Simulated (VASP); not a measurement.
# SbAs (R3m) in VASP: a series of runs

Runs on SbAs. Level: r2SCAN+rVV10. Tasks: single point, relaxation of cell and atoms.

Everything below comes from runs of VASP 6.6.1. Logs are shortened: lines on timing, memory, paths and dates and some standing lists are left out, and cuts for length are marked.

**1. The cell of the first run**

The structure is trigonal, space group R3m (No. 160). Conventional cell: a = 4.054 Å, b = 4.054 Å, c = 10.931 Å, α = 90.00°, β = 90.00°, γ = 120.00°. Within 3.6 Å of Sb (site symmetry 3m) lie 6 As at 2.72 to 3.25 Å. Within 3.6 Å of As (site symmetry 3m) lie 6 Sb at 2.72 to 3.25 Å.

**2. Single point, r2SCAN+rVV10**

Contents of POSCAR:

```
SbAs
1.0
    2.0267833345      1.1701639037      3.6435500483
   -2.0267833345      1.1701639037      3.6435500483
    0.0000000000     -2.3403278075      3.6435500483
Sb As
1 1
Direct
    0.2301744763      0.2301744763      0.2301744763
    0.7698235237      0.7698235237      0.7698235237
```

Contents of INCAR.step1:

```
SYSTEM = SbAs
PREC = Accurate
ENCUT = 520
ISMEAR = -1
SIGMA = 0.02
LREAL = .False.
LASPH = .True.
NELM = 100
NBANDS = 12
GGA = PE
ALGO = Normal
EDIFF = 1E-4
LWAVE = .True.
LCHARG = .False.
```

Contents of INCAR.step2:

```
SYSTEM = SbAs
PREC = Accurate
ENCUT = 520
EDIFF = 1E-6
ISMEAR = -1
SIGMA = 0.02
LREAL = .False.
LASPH = .True.
NELM = 100
ALGO = Normal
ISIF = 2
LWAVE = .False.
LCHARG = .False.
METAGGA = R2SCAN
LMIXTAU = .True.
LUSE_VDW = .True.
IVDW_NL = 2
BPARAM = 11.95
CPARAM = 0.0093
NBANDS = 12
ISTART = 1
```

Contents of KPOINTS:

```
regular mesh
0
Gamma
  8 8 8
  0 0 0
```

Potentials or basis: VASP PAW PBE potentials, release 64 (Sb, As).

On the command line:

```bash
cat potpaw_PBE.64/Sb/POTCAR potpaw_PBE.64/As/POTCAR > POTCAR
cp INCAR.step1 INCAR
mpirun -np 1 vasp_std > vasp.out
cp INCAR.step2 INCAR
mpirun -np 1 vasp_std > vasp.out
```

OUTCAR:

```text
SYSTEM = SbAs
   PREC = Accurate
   ENCUT = 520
   EDIFF = 1E-6
   ISMEAR = -1
   LREAL = .False.
   LASPH = .True.
   NELM = 100
   ISIF = 2
   METAGGA = R2SCAN
   IVDW_NL = 2
   BPARAM = 11.95
   ISTART = 1

 ion  position               nearest neighbor table
   1  0.230  0.230  0.230-   2 2.72   2 2.72   2 2.72   2 3.25   2 3.25   2 3.25
   2  0.770  0.770  0.770-   1 2.72   1 2.72   1 2.72   1 3.25   1 3.25   1 3.25

  LATTYP: Found a trigonal (rhomboedric) cell.
 ALAT       =     4.3304262147
 COS(alpha) =     0.5618898060

  Lattice vectors:

 A1 = (   2.0267833345,   1.1701639037,   3.6435500483)
 A2 = (  -2.0267833345,   1.1701639037,   3.6435500483)
 A3 = (   0.0000000000,  -2.3403278075,   3.6435500483)

Analysis of symmetry for initial positions (statically):
=====================================================================
 Subroutine PRICEL returns:
 Original cell was already a primitive cell.

 Routine SETGRP: Setting up the symmetry group for a
 trigonal (rhombohedral) supercell.

 Subroutine GETGRP returns: Found  6 space group operations
 (whereof  6 operations were pure point group operations)
 out of a pool of 12 trial point group operations.

The static configuration has the point symmetry C_3v.

Analysis of symmetry for dynamics (positions and initial velocities):
=====================================================================
 Subroutine PRICEL returns:
 Original cell was already a primitive cell.

 Routine SETGRP: Setting up the symmetry group for a
 trigonal (rhombohedral) supercell.

 Subroutine GETGRP returns: Found  6 space group operations
 (whereof  6 operations were pure point group operations)
 out of a pool of 12 trial point group operations.

The dynamic configuration has the point symmetry C_3v.

 Subroutine INISYM returns: Found  6 space group operations
 (whereof  6 operations are pure point group operations),
 and found     1 'primitive' translations

----------------------------------------------------------------------------------------

                                     Primitive cell

  volume of cell :      51.8478

  direct lattice vectors                    reciprocal lattice vectors
     2.026783335  1.170163904  3.643550048     0.246696325  0.142430190  0.091485867
    -2.026783335  1.170163904  3.643550048    -0.246696325  0.142430190  0.091485867
     0.000000000 -2.340327808  3.643550048     0.000000000 -0.284860379  0.091485867

  length of vectors
     4.330426215  4.330426215  4.330426215     0.299190741  0.299190741  0.299190741

  position of ions in fractional coordinates (direct lattice)
     0.230174476  0.230174476  0.230174476
     0.769823524  0.769823524  0.769823524

  ion indices of the primitive-cell ions
   primitive index   ion index
                 1           1
                 2           2

----------------------------------------------------------------------------------------

 KPOINTS: regular mesh

Automatic generation of k-mesh.
 Grid dimensions read from file:
 generate k-points for:    8    8    8

 Generating k-lattice:

  Cartesian coordinates                     Fractional coordinates (reciprocal lattice)
     0.030837041  0.017803774  0.011435733     0.125000000  0.000000000  0.000000000
    -0.030837041  0.017803774  0.011435733     0.000000000  0.125000000  0.000000000
     0.000000000 -0.035607547  0.011435733    -0.000000000 -0.000000000  0.125000000

  Length of vectors
     0.037398843  0.037398843  0.037398843

  Shift w.r.t. Gamma in fractional coordinates (k-lattice)
     0.000000000  0.000000000  0.000000000

 Subroutine IBZKPT returns following result:
 ===========================================

 Found     65 irreducible k-points:

 Following reciprocal coordinates:
            Coordinates               Weight
  0.000000  0.000000  0.000000      1.000000
  0.125000 -0.000000 -0.000000      6.000000
  0.250000 -0.000000 -0.000000      6.000000
  0.375000 -0.000000 -0.000000      6.000000
  0.500000 -0.000000 -0.000000      3.000000
  0.125000  0.125000 -0.000000      6.000000
[... 16 lines left out ...]
  0.250000  0.125000  0.125000      6.000000
  0.375000  0.125000  0.125000      6.000000
 [... further k-points ...]
   k-points           NKPTS =     65   k-points in BZ     NKDIM =     65   number of bands    NBANDS=     12
   number of dos      NEDOS =    301   number of ions     NIONS =      2
   total plane-waves  NPLWV =  32768
   dimension x,y,z NGX =    32 NGY =   32 NGZ =   32
   dimension x,y,z NGXF=    64 NGYF=   64 NGZF=   64
   ions per type =               1   1
   NGX,Y,Z   is equivalent  to a cutoff of  12.28, 12.28, 12.28 a.u.
   NGXF,Y,Z  is equivalent  to a cutoff of  24.57, 24.57, 24.57 a.u.
 SYSTEM =  SbAs
   PREC   = accura    normal or accurate (medium, high low for compatibility)
   ISTART =      1    job   : 0-new  1-cont  2-samecut
   ICHARG =      0    charge: 1-file 2-atom 10-const
   ISPIN  =      1    spin polarized calculation?
   LNONCOLLINEAR =      F non collinear calculations
   LSORBIT =      F    spin-orbit coupling
   LASPH  =      T    aspherical Exc in radial PAW
   ENCUT  =  520.0 eV  38.22 Ry    6.18 a.u.   8.05  8.05  8.05*2*pi/ulx,y,z
   NELM   =    100;   NELMIN=  2; NELMDL=  0     # of ELM steps
   EDIFF  = 0.1E-05   stopping-criterion for ELM
   LREAL  =      F    real-space projection
   EDIFFG = 0.1E-04   stopping-criterion for IOM
   NSW    =      0    number of steps for IOM
   IBRION =     -1    ionic relax: 0-MD 1-quasi-New 2-CG
   NFREE  =      0    steps in history (QN), initial steepest desc. (CG)
   ISIF   =      2    stress and relaxation
   ISYM   =      2    0-nonsym 1-usesym 2-fastsym
   POTIM  = 0.5000    time-step for ionic-motion
   TEBEG  =    0.0;   TEEND  =   0.0 temperature during run
   PSTRESS=    0.0 pullay stress
   NELECT =      10.0000    total number of electrons
   NUPDOWN=      -1.0000    fix difference up-down
   EMIN   =  10.00;   EMAX   =-10.00  energy-range for DOS
   EFERMI =   0.00;   METHOD = LEGACY
   ISMEAR =    -1;   SIGMA  =   0.02  broadening in eV -4-tet -1-fermi 0-gaus
   EFERMI_NEDOS =   21; number of points for ismear=-14 and -15
   IALGO  =     38    algorithm
   IMIX   =      4    mixing-type and parameters
     AMIX     =   0.40;   BMIX     =  1.00
     AMIX_MAG =   1.60;   BMIX_MAG =  1.00
  volume/ion in A,a.u.               =      25.92       174.94
  Fermi-wavevector in a.u.,A,eV,Ry     =   0.945870  1.787435 12.172728  0.894670
  Thomas-Fermi vector in A             =   2.073813
   LORBIT       =      0    0 simple, 1 ext, 2 COOP (PROOUT), +10 PAW based schemes
   METAGGA = R2SCAN    functional components
   LHFCALC =     F    Hartree Fock is set to
   AEXX    =    0.0000 exact exchange contribution
   IVDW_NL    =     2    kernel type
   BPARAM     =11.9500
   IVDW    =     0    specifies the selected vdW correction
   LEPSILON=     F    determine dielectric tensor
   LRPA    =     F    only Hartree local field effects (RPA)
 non-spin polarized calculation
  energy-cutoff  :      520.00
  volume of cell :       51.85
 maximum number of plane-waves:      1419
   NGX = 17   NGY = 17   NGZ = 17

 number of electron      10.0000000 magnetization

 Free energy of the ion-electron system (eV)
  ---------------------------------------------------
  ext. energy  EPLUGINS =         0.00000000
  ---------------------------------------------------
  free energy    TOTEN  =       -40.17387873 eV

  energy without entropy =      -40.17352205  energy(sigma->0) =      -40.17370039

 E-fermi :   6.5796     XC(G=0): -10.1941

 val. band max:        6.4695020946   @ k =   0.3750   0.1250   0.1250
 cond. band min:       6.5798042082   @ k =   0.3750   0.2500   0.2500
 fundamental gap:      0.1103021136
 Fermi energy:         6.5795753081

 k-point     1 :       0.0000    0.0000    0.0000
  band No.  band energies     occupation
      1      -8.0322      2.00000
      2       0.9671      2.00000
      3       3.9274      2.00000
      4       4.2854      2.00000
      5       4.2854      2.00000
      6       8.4734      0.00000
      7       9.4260      0.00000
      8       9.4260      0.00000
      9      12.6492      0.00000
     10      12.6492      0.00000
     11      12.9690      0.00000
     12      14.4848      0.00000

 k-point     2 :       0.1250   -0.0000   -0.0000
  band No.  band energies     occupation
      1      -7.8405      2.00000
      2       0.2022      2.00000
      3       3.9558      2.00000
      4       4.2031      2.00000
      5       4.5125      2.00000
      6       8.5043      0.00000
      7       9.0035      0.00000
      8       9.0928      0.00000
      9      11.9040      0.00000
     10      12.5011      0.00000
     11      12.6605      0.00000
     12      15.6230      0.00000

 k-point     3 :       0.2500   -0.0000   -0.0000
  band No.  band energies     occupation
      1      -7.2766      2.00000
      2      -1.3764      2.00000
      3       3.8769      2.00000
      4       4.0334      2.00000
      5       5.0351      2.00000
      6       7.8131      0.00000
      7       8.1825      0.00000
      8       8.3122      0.00000
      9      12.1899      0.00000
     10      12.8517      0.00000
     11      13.5765      0.00000
     12      17.8756      0.00000

 k-point     4 :       0.3750   -0.0000   -0.0000
  band No.  band energies     occupation
      1      -6.4017      2.00000
      2      -3.0290      2.00000
      3       3.8887      2.00000
      4       3.8978      2.00000
      5       5.5317      2.00000
      6       6.8825      0.00000
      7       7.3238      0.00000
      8       7.6411      0.00000
      9      13.3657      0.00000
     10      14.5778      0.00000
     11      15.3264      0.00000
     12      17.6228      0.00000

 k-point     5 :       0.5000   -0.0000   -0.0000
  band No.  band energies     occupation
      1      -5.6939      2.00000
      2      -4.0186      2.00000
      3       3.8505      2.00000
      4       3.9277      2.00000
      5       6.0305      2.00000
      6       6.1761      2.00000
      7       6.9847      0.00000
      8       7.3895      0.00000
      9      14.8761      0.00000
     10      15.4786      0.00000
     11      16.9198      0.00000
     12      17.3477      0.00000
[... 228 lines left out ...]
      1      -5.5557      2.00000
      2      -2.5184      2.00000
      3       0.5032      2.00000
      4       2.2211      2.00000
      5       2.3033      2.00000
      6       8.1401      0.00000
      7      11.8000      0.00000
      8      12.7494      0.00000
      9      13.6298      0.00000
     10      16.3497      0.00000
     11      17.9623      0.00000
     12      18.2717      0.00000

 k-point    22 :       0.1250    0.1250    0.1250
  band No.  band energies     occupation
      1      -7.8908      2.00000
      2       0.0835      2.00000
      3       4.3178      2.00000
      4       4.3178      2.00000
      5       4.5918      2.00000
      6       8.4175      0.00000
      7       8.9615      0.00000
      8       8.9615      0.00000
      9      12.5610      0.00000
     10      12.8433      0.00000
     11      12.8433      0.00000
     12      15.2663      0.00000

 k-point    23 :       0.2500    0.1250    0.1250
  band No.  band energies     occupation
      1      -7.6097      2.00000
      2      -0.6873      2.00000
      3       3.1847      2.00000
      4       4.5327      2.00000
      5       5.6779      2.00000
      6       7.7688      0.00000
      7       8.0533      0.00000
      8       9.6003      0.00000
      9      12.3033      0.00000
     10      12.7254      0.00000
     11      13.5299      0.00000
     12      15.2564      0.00000

 k-point    24 :       0.3750    0.1250    0.1250
  band No.  band energies     occupation
      1      -6.9714      2.00000
      2      -1.9429      2.00000
      3       2.4685      2.00000
      4       4.3263      2.00000
      5       6.4695      1.99189
      6       6.6790      0.01380
      7       7.5758      0.00000
      8       9.7866      0.00000
      9      12.3701      0.00000
     10      13.5477      0.00000
     11      14.5833      0.00000
     12      16.9889      0.00000

 [... further k-points ...]
[... 5 lines left out ...]
  --------------------------------------------------------------------------------------
  -------------------------------------------------------------------------------------
  Total        0.1079937      0.1079937      0.0829542      0.0000000     -0.0000000      0.0000000
  in kB        3.3371761      3.3371761      2.5634146      0.0000000     -0.0000000      0.0000000
  external PRESSURE =       3.0792556 kB  Pullay stress =       0.0000000 kB

 VOLUME and BASIS-vectors are now :
 -----------------------------------------------------------------------------
  energy-cutoff  :      520.00
  volume of cell :       51.85
      direct lattice vectors                 reciprocal lattice vectors
     2.026783335  1.170163904  3.643550048     0.246696325  0.142430190  0.091485867
    -2.026783335  1.170163904  3.643550048    -0.246696325  0.142430190  0.091485867
     0.000000000 -2.340327808  3.643550048     0.000000000 -0.284860379  0.091485867

 POSITION                                       TOTAL-FORCE (eV/Angst)
 -----------------------------------------------------------------------------------
      0.00000     -0.00000      2.51596         0.000000     -0.000000      0.058082
      0.00000     -0.00000      8.41467         0.000000      0.000000     -0.058082
 -----------------------------------------------------------------------------------
    total drift:                               -0.000000      0.000000     -0.000124

  FREE ENERGIE OF THE ION-ELECTRON SYSTEM (eV)
  ---------------------------------------------------
  free  energy   TOTEN  =       -40.1738787289 eV

  energy  without entropy=      -40.1735220451  energy(sigma->0) =      -40.17370039
```

Wall time 2.2 min (1 thread of Intel Xeon Platinum 8124M at 3.00GHz (Skylake/Cascade Lake), shared host); peak memory 0.35 GiB.

What came out:

```yaml
Free_energy: -40.1739 eV
Pressure: 0.3 GPa
Largest_force: 0.058 eV/Å
Band_gap_on_the_k_mesh: zero (bands 5 and 6 overlap by 0.40 eV)
```

Forces on the atoms (eV/Å):
```
Sb   0.000  0.000  0.058
As   0.000  0.000 -0.058
```

Caveat: semilocal functionals underestimate gaps, and a narrow one can read as zero; the PAW data sets were made with another functional, which shifts forces and pressure a little; spin-orbit coupling is left out, which moves the levels of the heavy elements.

**3. Relaxation of cell and atoms, r2SCAN+rVV10**

This run uses another cell than the first one, of 25.05 Å³/atom.

Contents of POSCAR:

```
SbAs
1.0
    2.0310463852      1.1726251772      3.5061772039
   -2.0310463852      1.1726251772      3.5061772039
    0.0000000000     -2.3452503544      3.5061772039
Sb As
1 1
Direct
    0.2336129228      0.2336129228      0.2336129228
    0.7663850772      0.7663850772      0.7663850772
```

Contents of INCAR.step1:

```
ALGO = Normal
EDIFF = 1E-4
ENCUT = 600
GGA = PE
ISMEAR = -1
LASPH = True
LCHARG = False
LREAL = False
LWAVE = True
NELM = 100
PREC = Accurate
SIGMA = 0.02
```

Contents of INCAR.step2:

```
ALGO = Normal
BPARAM = 11.95
CPARAM = 0.0093
EDIFF = 1E-6
EDIFFG = -0.005
ENCUT = 600
IBRION = 2
ISIF = 3
ISMEAR = -1
ISTART = 1
IVDW_NL = 2
LASPH = True
LCHARG = False
LMIXTAU = True
LREAL = False
LUSE_VDW = True
LWAVE = False
METAGGA = R2SCAN
NELM = 100
NSW = 80
PREC = Accurate
SIGMA = 0.02
```

Contents of KPOINTS:

```
k-points
0
Gamma
  8 8 8
```

Potentials or basis: VASP PAW PBE potentials, release 64 (Sb, As).

On the command line:

```bash
cat potpaw_PBE.64/Sb/POTCAR potpaw_PBE.64/As/POTCAR > POTCAR
cp INCAR.step1 INCAR
mpirun -np 1 vasp_std > vasp.out
cp INCAR.step2 INCAR
mpirun -np 1 vasp_std > vasp.out
```

Run time: 22 min. Hardware: 1 thread of Intel Xeon Platinum 8124M at 3.00GHz (Skylake/Cascade Lake), shared host; peak memory 0.42 GiB.

Results (log left out):

```yaml
Free_energy: -40.1744 eV
Relaxed_volume: 25.98 Å³/atom
Relaxed_cell: a = 4.330 Å, b = 4.330 Å, c = 4.330 Å, α = 55.92°, β = 55.92°, γ = 55.92°
Space_group_after_relaxing_to_0.1_Å: R3m (No. 160)
Energy_gained_by_relaxing: 5.7 meV/atom
Ionic_steps: 12
Pressure_after_relaxing: 0.0 GPa
Largest_force_after_relaxing: 0.004 eV/Å
Band_gap_on_the_k_mesh: zero (bands 5 and 6 overlap by 0.40 eV)
```

Forces in eV/Å, atoms in the order of the input:
```
Sb   0.000  0.000  0.004
As   0.000  0.000 -0.004
```

The path:
| step | energy change (eV) | largest force (eV/Å) | pressure (GPa) | volume (Å³) |
| --- | --- | --- | --- | --- |
| 1 | 0.0000 | 0.1272 | 0.98 | 50.10 |
| 2 | -0.0044 | 0.1785 | -0.36 | 51.22 |
| 3 | -0.0044 | 0.1795 | -0.35 | 51.25 |
| 4 | -0.0084 | 0.0749 | -0.17 | 51.45 |
| 5 | -0.0099 | 0.0402 | 0.06 | 51.66 |
| 6 | -0.0099 | 0.0493 | 0.09 | 51.68 |
| 7 | -0.0109 | 0.0252 | -0.04 | 51.87 |
| 8 | -0.0113 | 0.0106 | -0.18 | 52.09 |
| 9 | -0.0113 | 0.0061 | -0.16 | 52.07 |
| 10 | -0.0112 | 0.0200 | 0.22 | 51.83 |
| 11 | -0.0113 | 0.0056 | 0.01 | 51.96 |
| 12 | -0.0113 | 0.0042 | 0.01 | 51.97 |

Final structure:
```cif
data_structure
_symmetry_space_group_name_H-M 'P 1'
_symmetry_Int_Tables_number 1
_cell_length_a 4.3299
_cell_length_b 4.3299
_cell_length_c 4.3299
_cell_angle_alpha 55.916
_cell_angle_beta 55.916
_cell_angle_gamma 55.916
_cell_volume 51.97
loop_
_atom_site_label
_atom_site_type_symbol
_atom_site_fract_x
_atom_site_fract_y
_atom_site_fract_z
_atom_site_occupancy
Sb1 Sb 0.23048 0.23048 0.23048 1
As1 As 0.76952 0.76952 0.76952 1
```

Levels at points of the mesh, in eV from the Fermi level:
```tsv
k point	band 1	band 2	band 3	band 4	band 5	band 6	band 7	band 8	band 9
(0.00, 0.00, 0.00)	-14.57	-5.62	-2.63	-2.28	-2.28	1.94	2.86	2.86	6.06
(0.50, 0.00, 0.00)	-12.24	-10.58	-2.69	-2.61	-0.54	-0.40	0.41	0.79	8.32
(0.50, 0.50, 0.00)	-12.10	-9.07	-6.07	-4.34	-4.25	1.60	5.21	6.15	7.04
(0.50, 0.50, 0.50)	-13.15	-9.93	-1.88	-1.88	-0.67	0.35	0.35	1.42	7.69
```

Caveat: semilocal functionals underestimate gaps, and a narrow one can read as zero; the PAW data sets were made with another functional, which shifts forces and pressure a little; spin-orbit coupling is left out, which moves the levels of the heavy elements.

The gap in the log of VASP goes by the Fermi energy; the results here count the filled bands.